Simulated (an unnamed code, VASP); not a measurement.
# SeO2 (P4_2/mbc) in two plane-wave programs, part 2 of 2

Aim: how closely do two programs agree when they are given the same cell, functional and k mesh? The two relaxations start from unlike cells of this crystal (the structure described is the unnamed code's start), so only their ends are compared.

VASP 6.6.1 and the unnamed code.

So far: Set-up; VASP: relaxation of cell and atoms, PBE.

## Step 3: unnamed code: relaxation of cell and atoms, PBE

Level of this step: the unnamed code beside VASP: Kohn-Sham DFT, plane waves, PBE (unnamed code).

The unnamed code runs on its default PAW (the set named soft_2) files.

Its own start cell and the same functional, mesh and smearing now go to the unnamed code.

The input, input.yaml:

```yaml
crystal:
  lattice:
    - [8.37186, 0.0, 0.0]
    - [0.0, 8.37186, 0.0]
    - [0.0, 0.0, 5.0825969]
  atoms:
    - { symbol: Se, position: [0.2925944, 0.364645, 0.5] }
    - { symbol: Se, position: [0.7074056, 0.635355, 0.5] }
    - { symbol: Se, position: [0.364645, 0.7074056, 0.0] }
    - { symbol: Se, position: [0.635355, 0.2925944, 0.0] }
    - { symbol: Se, position: [0.864645, 0.7925944, 0.0] }
    - { symbol: Se, position: [0.2074056, 0.864645, 0.5] }
    - { symbol: Se, position: [0.7925944, 0.135355, 0.5] }
    - { symbol: Se, position: [0.135355, 0.2074056, 0.0] }
    - { symbol: O, position: [0.32623154, 0.5572356, 0.5] }
    - { symbol: O, position: [0.67376846, 0.4427644, 0.5] }
    - { symbol: O, position: [0.5572356, 0.67376846, 0.0] }
    - { symbol: O, position: [0.4427644, 0.32623154, 0.0] }
    - { symbol: O, position: [0.0572356, 0.82623154, 0.0] }
    - { symbol: O, position: [0.17376846, 0.0572356, 0.5] }
    - { symbol: O, position: [0.82623154, 0.9427644, 0.5] }
    - { symbol: O, position: [0.9427644, 0.17376846, 0.0] }
    - { symbol: O, position: [0.13908926, 0.36091074, 0.25] }
    - { symbol: O, position: [0.63908926, 0.13908926, 0.75] }
    - { symbol: O, position: [0.36091074, 0.86091074, 0.75] }
    - { symbol: O, position: [0.86091074, 0.63908926, 0.25] }
    - { symbol: O, position: [0.86091074, 0.63908926, 0.75] }
    - { symbol: O, position: [0.36091074, 0.86091074, 0.25] }
    - { symbol: O, position: [0.63908926, 0.13908926, 0.25] }
    - { symbol: O, position: [0.13908926, 0.36091074, 0.75] }
basis:
  ecutwfc: 420
  xc_grid: 2
hamiltonian:
  xc: pbe
kpoints:
  mp_grid: { grid: [4, 4, 5] }
scf:
  occupations: { method: fermi_dirac, width: 0.01 }
  max_iter: 150
output:
  forces: true
  stress: true
relax:
  f_tol: 0.01
  max_steps: 60
  cell: {}
checkpoint:
  write: "../pbe.run"
  compress: false
  write_wavefunctions: false
  write_every: 100000
```

The run is started by

```
$ dft run input.yaml --threads 4 --pin off --max-ram 5652MiB --backend cpu --events-out ev --progress --plain --runs-dir out
```

Numbers of over 12 decimals in the logs are rounded to 6 here.

What it wrote:

```text
Engine: dft, x86_64-unknown-linux-gnu
Pseudopotentials: kind: paw
Pseudopotential: Se, paw, valence charge 16, recommended cutoff 420 eV (normal), Se.paw
Pseudopotential: O, paw, valence charge 6, recommended cutoff 420 eV (normal), O.paw
Functional definition: PBE
  parameter kappa = 0.804
  parameter beta = 0.066725
  exchange = pbe_x(kappa = kappa, mu = beta*pi^2/3)
  correlation = pbe_c(beta = beta)
Crystal: 24 atoms, lattice volume = 356.229 Å³
Basis set: ecut = 420 eV, 6937 PW (Γ), exchange–correlation on 120×120×72 points (8 copies of the dense FFT grid, shifted against one another)
Bands: 136, of which v1, the nominal top of the filled ones, is band 112 counted from 1 (111 counted from 0)
Symmetry: 16 space group operations
Space group: P42/mbc (ITA 135), of the structure as read, at distance tolerance 7.1e-5 Å
k-points: 18 of 80
Non-local potential: Se, projectors of the file, l = 0: 2, l = 1: 2, l = 2: 3, l = 3: 1
Non-local potential: O, projectors of the file, l = 0: 2, l = 1: 2, l = 2: 1
PAW form: soft (Blöchl's): semilocal exchange-correlation on the pseudo side does not see the compensation charge
PAW one-centre angular grid: Se, 590 points (default); XC on 64 Gauss nodes
PAW one-centre angular grid: O, 110 points (default); XC on 64 Gauss nodes
Initial density: superposition of atomic densities (neutral atoms: chi_scale 0, normalization atom), corrected by the library's trained network
Initial wavefunctions: pseudopotential atomic-orbital guess
Functional: x = pbe(κ = 0.804, μ = 0.219515), c = pbe(β = 0.066725)
SCF iter   1: F=—  HF=-52808.141854 eV  |F-HF|=—  |Δ(HF+E_count)|=         —  Δρ=2.76e-3  dr2=2.77e-2  ethr=1.77e-3  ⟨swp⟩=5.7  Hψ=9480  notcnv=0  defer=14
preconditioner: auto → Resta (q_TF=auto, 2.525 Å⁻¹)  ε∞=4.2  [insulator: Δε(μ)=3.562 eV  Ē_g=13.128 eV  σ=0.010 eV  W_gap=1.00  n_scr=88 (ndim 8)  ℏωp=23.6 eV  f_vac=0.163  D(μ)=0.00/eV (n_scr^D=0)  ε∞_Penn≈4.2]
SCF iter   2: F=—  HF=-52808.146235 eV  |F-HF|=—  |Δ(HF+E_count)|=   4.38e-3  Δρ=1.82e-3  dr2=6.32e-3  ethr=1.24e-5  ⟨swp⟩=2.5  Hψ=3684  notcnv=0  defer=304
SCF iter   3: F=—  HF=-52808.148155 eV  |F-HF|=—  |Δ(HF+E_count)|=   1.92e-3  Δρ=7.74e-4  dr2=2.57e-3  ethr=2.82e-6  ⟨swp⟩=2.0  Hψ=3183  notcnv=0  defer=304
SCF iter   4: F=—  HF=-52808.148924 eV  |F-HF|=—  |Δ(HF+E_count)|=   7.68e-4  Δρ=1.93e-4  dr2=1.26e-4  ethr=1.15e-6  ⟨swp⟩=2.1  Hψ=3283  notcnv=0  defer=304
SCF iter   5: F=—  HF=-52808.148985 eV  |F-HF|=—  |Δ(HF+E_count)|=   6.09e-5  Δρ=1.06e-4  dr2=3.81e-5  ethr=5.64e-8  ⟨swp⟩=2.0  Hψ=3301  notcnv=0  defer=304
SCF iter   6: F=—  HF=-52808.148920 eV  |F-HF|=—  |Δ(HF+E_count)|=   6.51e-5  Δρ=3.47e-5  dr2=3.53e-6  ethr=1.70e-8  ⟨swp⟩=2.0  Hψ=3396  notcnv=0  defer=304
SCF iter   7: F=—  HF=-52808.148921 eV  |F-HF|=—  |Δ(HF+E_count)|=   1.43e-6  Δρ=1.37e-5  dr2=5.37e-7  ethr=1.57e-9  ⟨swp⟩=2.0  Hψ=4160  notcnv=0  defer=304
SCF iter   8: F=-52808.148922 eV  HF=-52808.148922 eV  |F-HF|=6.64e-8  |Δ(HF+E_count)|=   6.34e-7  Δρ=3.79e-6  dr2=4.79e-8  ethr=4.46e-11  ⟨swp⟩=4.0  Hψ=8566  notcnv=0
SCF 1 converged in 8 iterations: F = -52808.148922 eV  dr2 = 4.79e-8
  greatest PAW one-centre occupation: 1.000 electrons in one spin orbital (limit 2), on the Se atom at site 1 (counted from 0), in its partial waves of l = 2
relax step   1: F+E_penalty+E_count = -52808.14892165 eV  Δ(F+E_penalty+E_count) = +0.000e0 eV  max|allowed force component| = 4.333e-1 eV/Å  Δτ_max = 0.0000 Å  P = +4.851 GPa  Ω = 356.229 Å³  (8 SCF iters, dr2 threshold 1.00e-7 eV, accepted)
[...]
relax step  14: F+E_penalty+E_count = -52808.51923146 eV  Δ(F+E_penalty+E_count) = +9.445e-3 eV  max|allowed force component| = 2.679e-2 eV/Å  Δτ_max = 0.0103 Å  P = +0.045 GPa  Ω = 401.150 Å³  energy of the carried Pulay correction = -1.084e-2 eV  (7 SCF iters, dr2 threshold 3.20e-8 eV, accepted)
[...]
relax step  15: F+E_penalty+E_count = -52808.51807282 eV  Δ(F+E_penalty+E_count) = +1.159e-3 eV  max|allowed force component| = 7.726e-3 eV/Å  Δτ_max = 0.0037 Å  P = -0.012 GPa  Ω = 401.532 Å³  energy of the carried Pulay correction = -1.212e-2 eV  (6 SCF iters, dr2 threshold 4.48e-8 eV, accepted)
[...]
relax step  16: F+E_penalty+E_count = -52808.52965396 eV  Δ(F+E_penalty+E_count) = -1.158e-2 eV  max|allowed force component| = 8.241e-3 eV/Å  Δτ_max = 0.0000 Å  P = -0.003 GPa  Ω = 401.532 Å³  stress off target by 3.74e-3 GPa  SCF on the basis re-selected at this cell (its energy is not comparable with the rows above)  (7 SCF iters)
basis re-selected at this cell: Δ(F+E_penalty+E_count) = -1.158e-2 eV, ΔP = +0.009 GPa vs the last step (what re-selecting the basis moved, of the pressure what is left beyond the Pulay correction that the steps carried, after the strain that the cell walked since its last selection, with what the two solves' SCF thresholds leave and, on support functions, any second-order correction that the steps lacked; it is no m [...]
SCF converged after 7 iterations
Free energy (F): -52808.529654 eV
Harris-Foulkes:  -52808.529654 eV  (|F-HF|=3.93e-10)
Internal energy: -52808.529654 eV  (E = F + TS)
E sigma→0 (E₀):  -52808.529654 eV
Fermi energy:    4.953000 eV
--- Per-component energies (eV) ---
  E_band       = -4210.223425
  E_kinetic    = 3702.382619
  E_local      = -30924.289901  (includes V_loc(G=0)·N_el)
  E_nonlocal   = -3938.315226
  E_hartree    = 14047.100644
  E_xc         = -1991.429767
  E_vxc        = -2261.777003  (∫ρ·V_xc dr)
  E_paw        = -17852.116616  (= ΣΔE_a)
  E_vpaw       = 1117.540315  (= ΣTr[D̂ρ^β])
  E_aug_tail   = 0.032900  (compensation charges beyond the density's cutoff)
  E_ewald      = -15851.894306
  E_smearing   = -0.000000  (= −TS)
  E_closure    = -0.000000  (closes the sum)
  Σ components = -52808.529654   (vs F -52808.529654, Δ=0.00e0)
--- Forces (eV/Å), atoms counted from 1 ---
  atom   1  Se     0.00025116     0.00824097    -0.00000000
  atom   2  Se    -0.00025116    -0.00824097     0.00000000
  atom   3  Se     0.00824097    -0.00025116    -0.00000000
  atom   4  Se    -0.00824097     0.00025116     0.00000000
  atom   5  Se     0.00824097     0.00025116    -0.00000000
  atom   6  Se    -0.00025116     0.00824097    -0.00000000
  atom   7  Se     0.00025116    -0.00824097     0.00000000
  atom   8  Se    -0.00824097    -0.00025116     0.00000000
  atom   9  O      0.00173356    -0.00601339     0.00000000
  atom  10  O     -0.00173356     0.00601339    -0.00000000
  atom  11  O     -0.00601339    -0.00173356     0.00000000
  atom  12  O      0.00601339     0.00173356    -0.00000000
  atom  13  O     -0.00601339     0.00173356     0.00000000
  atom  14  O     -0.00173356    -0.00601339     0.00000000
  atom  15  O      0.00173356     0.00601339    -0.00000000
  atom  16  O      0.00601339    -0.00173356    -0.00000000
  atom  17  O      0.00141209    -0.00141209     0.00000000
  atom  18  O      0.00141209     0.00141209    -0.00000000
  atom  19  O     -0.00141209    -0.00141209     0.00000000
  atom  20  O     -0.00141209     0.00141209     0.00000000
  atom  21  O     -0.00141209     0.00141209    -0.00000000
  atom  22  O     -0.00141209    -0.00141209     0.00000000
  atom  23  O      0.00141209     0.00141209    -0.00000000
  atom  24  O      0.00141209    -0.00141209    -0.00000000
  max |Σ_I F_I| component: 6.07e-18 eV/Å
--- Stress (GPa, compression-positive) ---
       -0.003739      -0.000000      -0.000000
       -0.000000      -0.003739      -0.000000
       -0.000000      -0.000000      -0.002146
  P = ⅓ Tr σ = -0.0032 GPa (-0.032 kbar)
--- Relaxed structure (13 steps of the walk, 10 accepted, 3 SCFs on fresh bases) ---
  F+E_penalty+E_count = -52808.52965396 eV   max|allowed force component| = 8.241e-3 eV/Å   (the final SCF, on the basis selected at the relaxed cell)
  cell:  # Å, volume = 401.5319 Å³
    - [8.780430, 0, 0]
    - [0, 8.780430, 0]
    - [0, 0, 5.208211]
  atoms:
    - { symbol: Se, position: [0.286721, 0.366722, 0.500000] }
    - { symbol: Se, position: [0.713279, 0.633278, 0.500000] }
    - { symbol: Se, position: [0.366722, 0.713279, 0] }
    - { symbol: Se, position: [0.633278, 0.286721, 0] }
    - { symbol: Se, position: [0.866722, 0.786721, 0] }
    - { symbol: Se, position: [0.213279, 0.866722, 0.500000] }
    - { symbol: Se, position: [0.786721, 0.133278, 0.500000] }
    - { symbol: Se, position: [0.133278, 0.213279, 0] }
    - { symbol: O, position: [0.319271, 0.550671, 0.500000] }
    - { symbol: O, position: [0.680729, 0.449329, 0.500000] }
    - { symbol: O, position: [0.550671, 0.680729, 0] }
    - { symbol: O, position: [0.449329, 0.319271, 0] }
    - { symbol: O, position: [0.050671, 0.819271, 0] }
    - { symbol: O, position: [0.180729, 0.050671, 0.500000] }
    - { symbol: O, position: [0.819271, 0.949329, 0.500000] }
    - { symbol: O, position: [0.949329, 0.180729, 0] }
    - { symbol: O, position: [0.139532, 0.360468, 0.250000] }
    - { symbol: O, position: [0.639532, 0.139532, 0.750000] }
    - { symbol: O, position: [0.360468, 0.860468, 0.750000] }
    - { symbol: O, position: [0.860468, 0.639532, 0.250000] }
    - { symbol: O, position: [0.860468, 0.639532, 0.750000] }
    - { symbol: O, position: [0.360468, 0.860468, 0.250000] }
    - { symbol: O, position: [0.639532, 0.139532, 0.250000] }
    - { symbol: O, position: [0.139532, 0.360468, 0.750000] }
```

The job ended after 3.5 min (4 threads of Intel Xeon Platinum 8488C (Sapphire Rapids), shared host; peak memory 1.8 GiB).

In the SCF lines HF is the Harris–Foulkes energy and dr2 the Hartree energy of the density residual, in eV; the loop may stop once dr2 is under the threshold and the program's other checks hold. Hψ counts applications of the Hamiltonian.

## Step 4: Side by side

Known differences besides the potentials themselves: the data sets hold 224 valence electrons in the unnamed code (on its default PAW (the set named soft_2) files) and 144 in VASP; the cutoff is 420 eV in the unnamed code and 600 eV in VASP; the unnamed code adds a Pulay correction to the stress that steers its cell, VASP none. Total energies have different zeros and are not compared.

Compared:

```tsv
quantity	unnamed code	VASP	difference
volume (Å³)	401.53	393.27	+2.10 %
edge a after relaxation, in the typed setting (Å)	8.780	8.697	+0.96 %
edge c after relaxation, in the typed setting (Å)	5.208	5.200	+0.16 %
```

## Step 5: Results

| Quantity | Value |
| --- | --- |
| difference in volume (relaxation of cell and atoms, PBE) | 2.1 % |

**Reading.** The difference in volume is 2.1 % (relaxation of cell and atoms, PBE), beyond the 1.2 % picked in this series as the mark of a large difference, as far as the stopping tolerances let one tell. The data sets hold unlike numbers of valence electrons (224 in the unnamed code and 144 in VASP), so part of the differences may come from the potentials. What causes the difference of the relaxation of cell and atoms, PBE pair stays open here. Such differences can come from data sets, numerical settings and the points named under the comparisons, not from the functional's error against experiment.

[Lines on the potential files, build, host, timing and source positions are cut from VASP's logs without a mark.]

[Logs are printed without paths, hosts, clocks, repeated set-up lines and the standing remarks that a program may print on its own settings, such as how far it seeks lower states.]

[Hosts, paths, dates, database ids (printed as entryN), source tags and the programs' standing remarks are cut or masked in the printed files.]

[VASP runs that did not converge can be left out without a line of their own.]
